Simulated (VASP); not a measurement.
# TlI: NMR shieldings

Aim: NMR shielding tensors and field gradients of TlI. The cell is of the CsCl type, one of the forms listed for this formula, which need not be the common one. The start is a cell from a database of measured crystal structures.

Main program and level: VASP 6.6.1; LDA; plane waves and PAW (Tl_d, I), in the first sound run; inputs show where later runs differ.

The database entry behind the starting cell differs from later determinations by our own check (0.1 to 0.3 % short, probably kX units), so it need not match the best structure at ambient conditions.

## 1. The starting structure

It takes space group Pm-3m (No. 221, cubic). The conventional cell has a = 4.198 Å, b = 4.198 Å, c = 4.198 Å, α = 90.00°, β = 90.00°, γ = 90.00°. Nearest to Tl lie 8 I at 3.64 Å. Nearest to I lie 8 Tl at 3.64 Å. Farther neighbours and most contacts between anions are not listed.

## 2. Ground state

A ground-state run shows first whether the cell has a gap, which the next steps need; its size sets how fine their mesh has to be.

Contents of INCAR:

```
SYSTEM = TlI
PREC = Accurate
ENCUT = 400
EDIFF = 1E-07
NELM = 100
ISMEAR = 0
SIGMA = 0.01
LREAL = .FALSE.
ALGO = Normal
GGA = CA
NBANDS = 16
LORBIT = 11
LWAVE = .FALSE.
LCHARG = .FALSE.
KPAR = 2
```

Contents of POSCAR:

```
TlI
1.0
    4.1980000000      0.0000000000      0.0000000000
    0.0000000000      4.1980000000      0.0000000000
    0.0000000000      0.0000000000      4.1980000000
Tl I
1 1
Direct
    0.0000000000      0.0000000000      0.0000000000
    0.5000000000      0.5000000000      0.5000000000
```

Contents of KPOINTS:

```
Automatic mesh
0
Gamma
5 5 5
0 0 0
```

PAW data sets: Tl_d and I (PBE family, release 64).

Command:

```bash
$ mpirun -np 2 vasp_std
```

The program printed:

```text
[banner, memory and clock lines left out]
running    2 mpi-ranks, on    1 nodes
 distrk:  each k-point on    1 cores,    2 groups
 distr:  one band on    1 cores,    1 groups

 POSCAR found type information on POSCAR TlI
 POSCAR found :  2 types and       2 ions
|                                                                             |
|               ----> ADVICE to this user running VASP <----                  |
|                                                                             |
|     You enforced a specific xc type in the INCAR file but a different       |
|     [... a line on the potential file left out ...]
|     I HOPE YOU KNOW WHAT YOU ARE DOING!                                     |
|                                                                             |

 LDA part: xc-table for (Slater(with rela. corr.)+CA(PZ))
 , standard interpolation
 POSCAR, INCAR and KPOINTS ok, starting setup
 FFT: planning ... GRIDC
 FFT: planning ... GRID_SOFT
 FFT: planning ... GRID
 WAVECAR not read
 entering main loop
       N       E                     dE             d eps       ncg     rms          rms(c)
DAV:   1     0.746098532442E+02    0.74610E+02   -0.80449E+03   328   0.847E+02
DAV:   2    -0.379459984876E+01   -0.78404E+02   -0.76135E+02   408   0.186E+02
DAV:   3    -0.614853513028E+01   -0.23539E+01   -0.23515E+01   368   0.297E+01
DAV:   4    -0.617764017368E+01   -0.29105E-01   -0.29105E-01   488   0.354E+00
DAV:   5    -0.617792065604E+01   -0.28048E-03   -0.28048E-03   392   0.250E-01    0.237E+00
DAV:   6    -0.603524198593E+01    0.14268E+00   -0.23746E-01   328   0.299E+00    0.151E+00
DAV:   7    -0.601753195650E+01    0.17710E-01   -0.94097E-02   352   0.166E+00    0.797E-01
DAV:   8    -0.601696981667E+01    0.56214E-03   -0.11288E-02   344   0.716E-01    0.153E-01
DAV:   9    -0.601668390209E+01    0.28591E-03   -0.14293E-03   376   0.265E-01    0.484E-02
DAV:  10    -0.601669818953E+01   -0.14287E-04   -0.13823E-04   400   0.733E-02    0.205E-02
DAV:  11    -0.601669956099E+01   -0.13715E-05   -0.71170E-06   424   0.156E-02    0.721E-03
DAV:  12    -0.601669953441E+01    0.26579E-07   -0.15049E-06   368   0.515E-03    0.256E-03
DAV:  13    -0.601669951670E+01    0.17706E-07   -0.18793E-07   304   0.289E-03
   1 F= -.60166995E+01 E0= -.60166995E+01  d E =-.108630E-12
```

It took 7.4 s on 2 MPI ranks of Intel Xeon Platinum 8488C (Sapphire Rapids), shared host; peak memory 0.25 GiB.

The logs omit lines about the potential files and the build; timing stands in the text.

OUTCAR, selected parts (step 2):

```text
ion  position               nearest neighbor table
   1  0.000  0.000  0.000-   2 3.64   2 3.64   2 3.64   2 3.64   2 3.64   2 3.64   2 3.64   2 3.64

  LATTYP: Found a simple cubic cell.
 ALAT       =     4.1980000000

 Subroutine GETGRP returns: Found 48 space group operations
 (whereof 48 operations were pure point group operations)

The static configuration has the point symmetry O_h .

 Found     10 irreducible k-points:

   k-points           NKPTS =     10   k-points in BZ     NKDIM =     10   number of bands    NBANDS=     16

   dimension x,y,z NGX =    28 NGY =   28 NGZ =   28
   dimension x,y,z NGXF=    56 NGYF=   56 NGZF=   56

   ENCUT  =  400.0 eV  29.40 Ry    5.42 a.u.   6.85  6.85  6.85*2*pi/ulx,y,z

   NELECT =      20.0000    total number of electrons

 k-points in reciprocal lattice and weights: Automatic mesh
   0.00000000  0.00000000  0.00000000       0.008
   0.20000000  0.00000000  0.00000000       0.048
   0.40000000  0.00000000  0.00000000       0.048
   0.20000000  0.20000000  0.00000000       0.096
   0.40000000  0.20000000  0.00000000       0.192
   0.40000000  0.40000000  0.00000000       0.096
   0.20000000  0.20000000  0.20000000       0.064
   0.40000000  0.20000000  0.20000000       0.192
   0.40000000  0.40000000  0.20000000       0.192
   0.40000000  0.40000000  0.40000000       0.064

 average (electrostatic) potential at core
       1 -85.0744       2 -91.3262

 E-fermi :   3.0864

 k-point     1 :       0.0000    0.0000    0.0000
  band No.  band energies     occupation
    ...
      6      -7.0043      2.00000
      7      -1.4864      2.00000
      8       2.1048      2.00000
      9       2.1048      2.00000
     10       2.1048      2.00000
     11       8.7680      0.00000
     12       8.7680      0.00000
     13       9.4522      0.00000
     14       9.4522      0.00000
     15       9.4522      0.00000
    ...

 k-point     2 :       0.2000    0.0000    0.0000
  band No.  band energies     occupation
    ...
      6      -7.0032      2.00000
      7      -1.8668      2.00000
      8       2.2111      2.00000
      9       2.2985      2.00000
     10       2.2985      2.00000
     11       7.3352      0.00000
     12       8.8214      0.00000
     13       8.8214      0.00000
     14       8.9978      0.00000
     15      10.5335      0.00000
    ...

 k-point     3 :       0.4000    0.0000    0.0000
  band No.  band energies     occupation
    ...
      6      -7.0013      2.00000
      7      -2.4874      2.00000
      8       2.6670      2.00000
      9       2.6670      2.00000
     10       2.8029      2.00000
     11       5.2497      0.00000
     12       7.8457      0.00000
     13       7.8457      0.00000
     14       9.5587      0.00000
     15      12.1210      0.00000
    ...

  Total       -0.9744946     -0.9744946     -0.9744946      0.0000000      0.0000000     -0.0000000
  in kB      -21.1039005    -21.1039005    -21.1039005      0.0000000      0.0000000     -0.0000000
  external PRESSURE =     -21.1039005 kB  Pullay stress =       0.0000000 kB

  energy-cutoff  :      400.00
  volume of cell :       73.98
      direct lattice vectors                 reciprocal lattice vectors
     4.198000000  0.000000000  0.000000000     0.238208671  0.000000000  0.000000000
     0.000000000  4.198000000  0.000000000     0.000000000  0.238208671  0.000000000
     0.000000000  0.000000000  4.198000000     0.000000000  0.000000000  0.238208671

 POSITION                                       TOTAL-FORCE (eV/Angst)
 -----------------------------------------------------------------------------------
      0.00000      0.00000      0.00000         0.000000      0.000000      0.000000
      2.09900      2.09900      2.09900         0.000000      0.000000      0.000000
 -----------------------------------------------------------------------------------
    total drift:                               -0.000000      0.000000      0.000000

  FREE ENERGIE OF THE ION-ELECTRON SYSTEM (eV)
  ---------------------------------------------------
  free  energy   TOTEN  =        -6.0166995167 eV

  energy  without entropy=       -6.0166995167  energy(sigma->0) =       -6.01669952

 total charge
# of ion       s       p       d       tot
------------------------------------------
    1        1.284   0.153   9.658  11.096
    2        1.515   2.743   0.008   4.267
--------------------------------------------------
tot          2.800   2.896   9.666  15.362

[... 3 further parts left out ...]
```

The gap is read on the k-mesh alone, so it is an upper bound where the band edges lie off the mesh. The PAW data sets were made with PBE, though LDA sets exist; this is a small mismatch.

A gap read on the k-mesh alone can miss the band edges.

This step gave:

```yaml
free_energy_toten: -6.017 eV
fermi_energy: 3.086 eV
pressure: -2.110 GPa
gap_on_the_k_mesh: 1.987 eV
least_direct_gap_on_the_k_mesh: 2.447 eV
```

The cell has a gap of 1.99 eV on this mesh and a pressure of -2.1 GPa, which holds the misfit of the given cell and coordinates with this functional, and any error of cutoff, mesh and data sets. Spin-orbit coupling is left out, which can shift or reorder these edges.

(Continued in part 2 of 2.)

[Lines on the potential files, build, host, timing and source positions are cut from VASP's logs without a mark.]

[Logs are printed without paths, hosts, clocks, repeated set-up lines and the standing remarks that a program may print on its own settings, such as how far it seeks lower states.]

[Hosts, paths, dates, database ids (printed as entryN), source tags and the programs' standing remarks are cut or masked in the printed files.]
